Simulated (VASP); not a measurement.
# InAg (P4/mmm) in VASP: single point with PBEsol

Aim: the single point of InAg with PBEsol.

All numbers are computed with VASP 6.6.1; they aren't measurements. Logs are shortened: lines on timing, memory, paths and dates and some standing lists are left out, and cuts for length are marked.

**1. The cell of the first run**

The structure is tetragonal, space group P4/mmm (No. 123). The conventional cell has a = 3.547 Å, b = 3.547 Å, c = 3.599 Å, α = 90.00°, β = 90.00°, γ = 90.00°. Within 4.1 Å of In (site symmetry 4/mmm) lie 8 Ag at 3.09 Å and 6 In at 3.55 to 3.60 Å. Within 4.1 Å of Ag (site symmetry 4/mmm) lie 8 In at 3.09 Å and 6 Ag at 3.55 to 3.60 Å.

**2. Single point, PBEsol (strained)**

INCAR reads:

```
SYSTEM = InAg
PREC = Accurate ; ENCUT = 520
EDIFF = 1E-6 ; ISMEAR = 0
SIGMA = 0.1 ; LREAL = .FALSE.
LASPH = .TRUE. ; NELM = 80
ALGO = Normal ; ISIF = 2
LWAVE = .FALSE. ; LCHARG = .FALSE.
GGA = PS ; NBANDS = 19
```

KPOINTS reads:

```
regular mesh
0
G
  10 10 10
  0 0 0
```

POSCAR reads:

```
InAg
1.0
    3.5474585174      0.0000000000      0.0000000000
    0.0000000000      3.5474585174      0.0000000000
    0.0000000000      0.0000000000      3.5994303473
In Ag
1 1
Direct
    0.5000000000      0.5000000000      0.5000000000
    0.0000000000      0.0000000000      0.0000000000
```

Potentials or basis: VASP PAW PBE potentials, release 64 (In_d, Ag).

On the command line:

```
$ cat potpaw_PBE.64/In_d/POTCAR potpaw_PBE.64/Ag/POTCAR > POTCAR
$ mpirun -np 1 vasp_std > vasp.out
```

OUTCAR:

```text
SYSTEM = InAg
   PREC = Accurate
   ENCUT = 520
   EDIFF = 1E-6
   ISMEAR = 0
   LREAL = .FALSE.
   LASPH = .TRUE.
   NELM = 80
   ISIF = 2
   GGA = PS

 ion  position               nearest neighbor table
   1  0.500  0.500  0.500-   2 3.09   2 3.09   2 3.09   2 3.09   2 3.09   2 3.09   2 3.09   2 3.09

   2  0.000  0.000  0.000-   1 3.09   1 3.09   1 3.09   1 3.09   1 3.09   1 3.09   1 3.09   1 3.09

  LATTYP: Found a simple tetragonal cell.
 ALAT       =     3.5474585174
 C/A-ratio  =     1.0146504405

  Lattice vectors:

 A1 = (   3.5474585174,   0.0000000000,   0.0000000000)
 A2 = (   0.0000000000,   3.5474585174,   0.0000000000)
 A3 = (   0.0000000000,   0.0000000000,   3.5994303473)

Analysis of symmetry for initial positions (statically):
=====================================================================
 Subroutine PRICEL returns:
 Original cell was already a primitive cell.

 Routine SETGRP: Setting up the symmetry group for a
 simple tetragonal supercell.

 Subroutine GETGRP returns: Found 16 space group operations
 (whereof 16 operations were pure point group operations)
 out of a pool of 16 trial point group operations.

The static configuration has the point symmetry D_4h.

Analysis of symmetry for dynamics (positions and initial velocities):
=====================================================================
 Subroutine PRICEL returns:
 Original cell was already a primitive cell.

 Routine SETGRP: Setting up the symmetry group for a
 simple tetragonal supercell.

 Subroutine GETGRP returns: Found 16 space group operations
 (whereof 16 operations were pure point group operations)
 out of a pool of 16 trial point group operations.

The dynamic configuration has the point symmetry D_4h.

 Subroutine INISYM returns: Found 16 space group operations
 (whereof 16 operations are pure point group operations),
 and found     1 'primitive' translations

----------------------------------------------------------------------------------------

                                     Primitive cell

  volume of cell :      45.2969

  direct lattice vectors                    reciprocal lattice vectors
     3.547458517  0.000000000  0.000000000     0.281891950  0.000000000  0.000000000
     0.000000000  3.547458517  0.000000000     0.000000000  0.281891950  0.000000000
     0.000000000  0.000000000  3.599430347     0.000000000  0.000000000  0.277821739

  length of vectors
     3.547458517  3.547458517  3.599430347     0.281891950  0.281891950  0.277821739

[... 79 lines left out ...]
   NELM   =     80;   NELMIN=  2; NELMDL= -5     # of ELM steps
   EDIFF  = 0.1E-05   stopping-criterion for ELM
   LREAL  =      F    real-space projection
   EDIFFG = 0.1E-04   stopping-criterion for IOM
   NSW    =      0    number of steps for IOM
   IBRION =     -1    ionic relax: 0-MD 1-quasi-New 2-CG
   NFREE  =      0    steps in history (QN), initial steepest desc. (CG)
   ISIF   =      2    stress and relaxation
   ISYM   =      2    0-nonsym 1-usesym 2-fastsym
   POTIM  = 0.5000    time-step for ionic-motion
   TEBEG  =    0.0;   TEEND  =   0.0 temperature during run
   PSTRESS=    0.0 pullay stress
   NELECT =      24.0000    total number of electrons
   NUPDOWN=      -1.0000    fix difference up-down
   EMIN   =  10.00;   EMAX   =-10.00  energy-range for DOS
   EFERMI =   0.00;   METHOD = LEGACY
   ISMEAR =     0;   SIGMA  =   0.10  broadening in eV -4-tet -1-fermi 0-gaus
   EFERMI_NEDOS =   21; number of points for ismear=-14 and -15
   IALGO  =     38    algorithm
   IMIX   =      4    mixing-type and parameters
     AMIX     =   0.40;   BMIX     =  1.00
     AMIX_MAG =   1.60;   BMIX_MAG =  1.00
  volume/ion in A,a.u.               =      22.65       152.84
  Fermi-wavevector in a.u.,A,eV,Ry     =   1.324715  2.503348 23.876452  1.754870
  Thomas-Fermi vector in A             =   2.454229
   LORBIT       =      0    0 simple, 1 ext, 2 COOP (PROOUT), +10 PAW based schemes
   GGA     = PS    functional components
   LHFCALC =     F    Hartree Fock is set to
   AEXX    =    0.0000 exact exchange contribution
   IVDW    =     0    specifies the selected vdW correction
   LEPSILON=     F    determine dielectric tensor
   LRPA    =     F    only Hartree local field effects (RPA)
 non-spin polarized calculation
 Gauss-broadening in eV      SIGMA  =   0.10
  energy-cutoff  :      520.00
  volume of cell :       45.30
 maximum number of plane-waves:      1244
 NGX is ok and might be reduce to    28
   NGX = 13   NGY = 13   NGZ = 13

 number of electron      23.9999991 magnetization

 Free energy of the ion-electron system (eV)
  ---------------------------------------------------
  ext. energy  EPLUGINS =         0.00000000
  ---------------------------------------------------
  free energy    TOTEN  =        -6.11408523 eV

  energy without entropy =       -6.11014837  energy(sigma->0) =       -6.11211680

 E-fermi :   7.2994     XC(G=0): -10.9787

 val. band max:        7.2835360316   @ k =   0.3000   0.2000   0.3000
 cond. band min:       7.3182827006   @ k =   0.5000   0.4000   0.2000
 fundamental gap:      0.0347466690
 Fermi energy:         7.2994266844

 k-point     1 :       0.0000    0.0000    0.0000
  band No.  band energies     occupation
      1      -7.2643      2.00000
      2      -7.2535      2.00000
      3      -7.0660      2.00000
      4      -7.0660      2.00000
      5      -7.0607      2.00000
      6      -1.5480      2.00000
[... 505 lines left out ...]
      6      -0.9144      2.00000
[... 11 lines left out ...]
     18      18.5101      0.00000
     19      20.1536      0.00000

 [... further k-points ...]

------------------------ aborting loop because EDIFF is reached ----------------------------------------

  FORCE on cell =-STRESS in cart. coord.  units (eV):
  Direction    XX          YY          ZZ          XY          YZ          ZX
  --------------------------------------------------------------------------------------
  -------------------------------------------------------------------------------------
  Total       -1.6897794     -1.6897794     -1.6866525      0.0000000     -0.0000000      0.0000000
  in kB      -59.7684725    -59.7684725    -59.6578748      0.0000000     -0.0000000      0.0000000
  external PRESSURE =     -59.7316066 kB  Pullay stress =       0.0000000 kB

 VOLUME and BASIS-vectors are now :
 -----------------------------------------------------------------------------
  energy-cutoff  :      520.00
  volume of cell :       45.30
      direct lattice vectors                 reciprocal lattice vectors
     3.547458517  0.000000000  0.000000000     0.281891950  0.000000000  0.000000000
     0.000000000  3.547458517  0.000000000     0.000000000  0.281891950  0.000000000
     0.000000000  0.000000000  3.599430347     0.000000000  0.000000000  0.277821739

 POSITION                                       TOTAL-FORCE (eV/Angst)
 -----------------------------------------------------------------------------------
      1.77373      1.77373      1.79972         0.000000      0.000000      0.000000
      0.00000      0.00000      0.00000         0.000000      0.000000      0.000000
 -----------------------------------------------------------------------------------
    total drift:                                0.000000      0.000000      0.000000

  FREE ENERGIE OF THE ION-ELECTRON SYSTEM (eV)
  ---------------------------------------------------
  free  energy   TOTEN  =        -6.1140852277 eV

  energy  without entropy=       -6.1101483690  energy(sigma->0) =       -6.11211680
```

OSZICAR:

```text
N       E                     dE             d eps       ncg     rms          rms(c)
DAV:   1     0.176156206395E+03    0.17616E+03   -0.11951E+04  4850   0.158E+03
DAV:   2     0.314674994491E+01   -0.17301E+03   -0.16596E+03  4843   0.360E+02
DAV:   3    -0.631380094608E+01   -0.94606E+01   -0.93779E+01  5554   0.880E+01
DAV:   4    -0.652000111409E+01   -0.20620E+00   -0.20609E+00  5678   0.122E+01
DAV:   5    -0.652862680761E+01   -0.86257E-02   -0.86252E-02  6164   0.250E+00    0.488E+00
DAV:   6    -0.613900584600E+01    0.38962E+00   -0.20849E+00  5235   0.127E+01    0.328E+00
DAV:   7    -0.612054904329E+01    0.18457E-01   -0.63754E-02  5815   0.318E+00    0.172E+00
DAV:   8    -0.611456239427E+01    0.59866E-02   -0.10846E-02  6417   0.137E+00    0.231E-01
DAV:   9    -0.611410052858E+01    0.46187E-03   -0.20392E-03  6375   0.681E-01    0.120E-01
DAV:  10    -0.611408501259E+01    0.15516E-04   -0.21057E-04  5297   0.144E-01    0.318E-02
DAV:  11    -0.611408522768E+01   -0.21509E-06   -0.78577E-06  6089   0.305E-02
   1 F= -.61140852E+01 E0= -.61121168E+01  d E =-.393686E-02
```

It took 48 s on 1 thread of Intel Xeon Platinum 8488C (Sapphire Rapids), shared host; peak memory 0.24 GiB.

What came out:

```
Free energy            : -6.1141 eV
Pressure               : -6.0 GPa
Band gap on the k mesh : zero (bands 12 and 13 overlap by 4.32 eV)
```

Caveat: the cell differs from its parent crystal (strained); the cell stands under tension; the PAW data sets were made with another functional, which shifts forces and pressure a little; spin-orbit coupling is left out, which moves the levels of the heavy elements.
